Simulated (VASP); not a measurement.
# NiTe (P6_3/mmc) in VASP: further runs, part 2 of 2

VASP 6.6.1. Earlier steps stand in the parts before.

### 3 Single point, PBE (volume 18.971 Å^3 an atom, c/a of the conventional cell 1.1639)

File INCAR:

```
PREC = Accurate
ENCUT = 520
EDIFF = 1E-6
ISMEAR = 0
SIGMA = 0.15
LREAL = F
LASPH = T
NELM = 100
ALGO = Fast
ISIF = 2
LWAVE = F
LCHARG = F
GGA = PE
NBANDS = 24
```

File KPOINTS:

```
regular mesh
0
Gamma
  12 12 8
```

File POSCAR:

```
NiTe
1.0
    4.2224836036      0.0000000000      0.0000000000
   -2.1112418018      3.6567780678      0.0000000000
    0.0000000000      0.0000000000      4.9145486662
Ni Te
2 2
Direct
    0.0000000000      0.0000000000      0.0000000000
    0.0000000000      0.0000000000      0.5000000000
    0.3333333333      0.6666666667      0.2500000000
    0.6666666667      0.3333333333      0.7500000000
```

Potentials or basis: VASP PAW PBE potentials, release 64 (Ni, Te).

Started as:

```bash
cat potpaw_PBE.64/Ni/POTCAR potpaw_PBE.64/Te/POTCAR > POTCAR
mpirun -np 1 vasp_std > vasp.out
```

OUTCAR:

```text
PREC = Accurate
   ENCUT = 520
   EDIFF = 1E-6
   ISMEAR = 0
   LREAL = F
   LASPH = T
   NELM = 100
   ISIF = 2
   GGA = PE

 ion  position               nearest neighbor table
   1  0.000  0.000  0.000-   2 2.46   2 2.46   4 2.73   3 2.73   4 2.73   3 2.73   4 2.73   3 2.73

   2  0.000  0.000  0.500-   1 2.46   1 2.46   4 2.73   3 2.73   4 2.73   3 2.73   4 2.73   3 2.73

   3  0.333  0.667  0.250-   1 2.73   2 2.73   1 2.73   2 2.73   1 2.73   2 2.73   4 3.46   4 3.46
                             4 3.46   4 3.46   4 3.46   4 3.46
   4  0.667  0.333  0.750-   1 2.73   2 2.73   1 2.73   2 2.73   1 2.73   2 2.73   3 3.46   3 3.46
                             3 3.46   3 3.46   3 3.46   3 3.46

  LATTYP: Found a hexagonal cell.
 ALAT       =     4.2224836036
 C/A-ratio  =     1.1639000000

  Lattice vectors:

 A1 = (   4.2224836036,   0.0000000000,   0.0000000000)
 A2 = (  -2.1112418018,   3.6567780678,   0.0000000000)
 A3 = (   0.0000000000,   0.0000000000,   4.9145486662)

Analysis of symmetry for initial positions (statically):
=====================================================================
 Subroutine PRICEL returns:
 Original cell was already a primitive cell.

 Routine SETGRP: Setting up the symmetry group for a
 hexagonal supercell.

 Subroutine GETGRP returns: Found 24 space group operations
 (whereof 12 operations were pure point group operations)
 out of a pool of 24 trial point group operations.

The static configuration has the point symmetry D_3d.
 The point group associated with its full space group is D_6h.

Analysis of symmetry for dynamics (positions and initial velocities):
=====================================================================
 Subroutine PRICEL returns:
 Original cell was already a primitive cell.

 Routine SETGRP: Setting up the symmetry group for a
 hexagonal supercell.

 Subroutine GETGRP returns: Found 24 space group operations
 (whereof 12 operations were pure point group operations)
 out of a pool of 24 trial point group operations.
[... 122 lines left out ...]
   EFERMI_NEDOS =   21; number of points for ismear=-14 and -15
   IALGO  =     68    algorithm
   IMIX   =      4    mixing-type and parameters
     AMIX     =   0.40;   BMIX     =  1.00
     AMIX_MAG =   1.60;   BMIX_MAG =  1.00
  volume/ion in A,a.u.               =      18.97       128.02
  Fermi-wavevector in a.u.,A,eV,Ry     =   1.227651  2.319923 20.505691  1.507126
  Thomas-Fermi vector in A             =   2.362606
   LORBIT       =      0    0 simple, 1 ext, 2 COOP (PROOUT), +10 PAW based schemes
   GGA     = PE    functional components
   LHFCALC =     F    Hartree Fock is set to
   AEXX    =    0.0000 exact exchange contribution
   IVDW    =     0    specifies the selected vdW correction
   LEPSILON=     F    determine dielectric tensor
   LRPA    =     F    only Hartree local field effects (RPA)
 non-spin polarized calculation
 RMM-DIIS sequential band-by-band and
 Gauss-broadening in eV      SIGMA  =   0.15
  energy-cutoff  :      520.00
  volume of cell :       75.88
 maximum number of plane-waves:      2063
 NGX is ok and might be reduce to    32
   NGX = 15   NGY = 15   NGZ = 19

 number of electron      32.0000014 magnetization

 Free energy of the ion-electron system (eV)
  ---------------------------------------------------
  ext. energy  EPLUGINS =         0.00000000
  ---------------------------------------------------
  free energy    TOTEN  =       -17.78090446 eV

  energy without entropy =      -17.74138655  energy(sigma->0) =      -17.76114550

 E-fermi :   9.0406     XC(G=0): -11.0841

 val. band max:        9.0349371640   @ k =   0.4167   0.1667   0.2500
 cond. band min:       9.0468761999   @ k =   0.3333   0.1667   0.2500
 fundamental gap:      0.0119390359
 Fermi energy:         9.0405528121

 k-point     1 :       0.0000    0.0000    0.0000
  band No.  band energies     occupation
      1      -4.8999      2.00000
      2      -1.3083      2.00000
      3       3.0031      2.00000
      4       4.6497      2.00000
      5       4.6497      2.00000
      6       5.9964      2.00000
[... 637 lines left out ...]
     23      15.8482      0.00000
     24      16.3660      0.00000

 [... further k-points ...]
[... 5 lines left out ...]
  --------------------------------------------------------------------------------------
  -------------------------------------------------------------------------------------
  Total       -3.0097287     -3.0097287      2.4524752      0.0000000     -0.0000000      0.0000000
  in kB      -63.5459274    -63.5459274     51.7803505      0.0000000     -0.0000000      0.0000000
  external PRESSURE =     -25.1038348 kB  Pullay stress =       0.0000000 kB

 VOLUME and BASIS-vectors are now :
 -----------------------------------------------------------------------------
  energy-cutoff  :      520.00
  volume of cell :       75.88
      direct lattice vectors                 reciprocal lattice vectors
     4.222483604  0.000000000  0.000000000     0.236827444  0.136732389  0.000000000
    -2.111241802  3.656778068  0.000000000     0.000000000  0.273464777  0.000000000
     0.000000000  0.000000000  4.914548666     0.000000000  0.000000000  0.203477484

 POSITION                                       TOTAL-FORCE (eV/Angst)
 -----------------------------------------------------------------------------------
      0.00000      0.00000      0.00000         0.000000      0.000000      0.000000
      0.00000      0.00000      2.45727         0.000000      0.000000      0.000000
     -0.00000      2.43785      1.22864         0.000000     -0.000000     -0.000000
      2.11124      1.21893      3.68591        -0.000000      0.000000      0.000000
 -----------------------------------------------------------------------------------
    total drift:                                0.000000     -0.000000      0.000000

  FREE ENERGIE OF THE ION-ELECTRON SYSTEM (eV)
  ---------------------------------------------------
  free  energy   TOTEN  =       -17.7809044576 eV

  energy  without entropy=      -17.7413865490  energy(sigma->0) =      -17.76114550
```

OSZICAR:

```text
N       E                     dE             d eps       ncg     rms          rms(c)
DAV:   1     0.187327761580E+03    0.18733E+03   -0.13363E+04  4560   0.137E+03
DAV:   2    -0.664881439706E+01   -0.19398E+03   -0.18224E+03  4736   0.285E+02
DAV:   3    -0.184065012363E+02   -0.11758E+02   -0.11317E+02  5808   0.827E+01
DAV:   4    -0.187166761849E+02   -0.31017E+00   -0.30990E+00  5480   0.124E+01
DAV:   5    -0.187255798462E+02   -0.89037E-02   -0.89033E-02  6192   0.216E+00    0.163E+01
RMM:   6    -0.203928351551E+02   -0.16673E+01   -0.14858E+01  4881   0.394E+01    0.158E+01
RMM:   7    -0.178398796764E+02    0.25530E+01   -0.57187E+00  4565   0.252E+01    0.646E+00
RMM:   8    -0.177783180229E+02    0.61562E-01   -0.23890E-01  4612   0.447E+00    0.122E+00
RMM:   9    -0.177827409094E+02   -0.44229E-02   -0.37795E-02  5226   0.111E+00    0.714E-01
RMM:  10    -0.177845170229E+02   -0.17761E-02   -0.16890E-02  4768   0.123E+00    0.554E-01
RMM:  11    -0.177813112599E+02    0.32058E-02   -0.12269E-02  4973   0.118E+00    0.240E-01
RMM:  12    -0.177808830193E+02    0.42824E-03   -0.12655E-03  5774   0.365E-01    0.114E-01
RMM:  13    -0.177809098535E+02   -0.26834E-04   -0.27909E-04  5672   0.909E-02    0.152E-01
RMM:  14    -0.177809581738E+02   -0.48320E-04   -0.49438E-05  5563   0.500E-02    0.198E-01
RMM:  15    -0.177809061620E+02    0.52012E-04   -0.34580E-05  5039   0.495E-02    0.142E-01
RMM:  16    -0.177809036190E+02    0.25430E-05   -0.89490E-06  5076   0.178E-02    0.144E-01
RMM:  17    -0.177809044576E+02   -0.83861E-06   -0.18381E-06  3292   0.973E-03
   1 F= -.17780904E+02 E0= -.17761146E+02  d E =-.395179E-01
```

Wall time 2.3 min (1 thread of Intel Xeon Platinum 8488C (Sapphire Rapids), shared host); peak memory 0.3 GiB.

Results:

| Property | Result |
| --- | --- |
| Free energy | -17.7809 eV |
| Pressure | -2.5 GPa |
| Band gap on the k mesh | none (metal or under the smearing width) |

Levels at points of the mesh, in eV from the Fermi level:
```csv
k point,band 12,band 13,band 14,band 15,band 16,band 17,band 18,band 19,band 20,band 21
"(0.00, 0.00, 0.00)",-1.40,-0.78,-0.78,0.27,0.85,0.85,1.45,1.54,2.42,5.05
"(0.50, 0.00, 0.00)",-1.49,-1.30,-1.07,-0.82,-0.78,0.71,2.09,2.67,4.25,4.73
"(0.00, 0.00, 0.50)",-1.78,-1.41,-1.41,0.56,0.56,0.56,0.56,3.66,3.66,4.48
"(0.50, 0.00, 0.50)",-1.62,-1.50,-1.50,-0.44,-0.44,0.19,0.19,4.19,4.19,7.55
```

Spin-orbit coupling is left out, which matters for the levels of Te. Spin polarisation is off, so any magnetic state and its effect on volume and gap are missing.
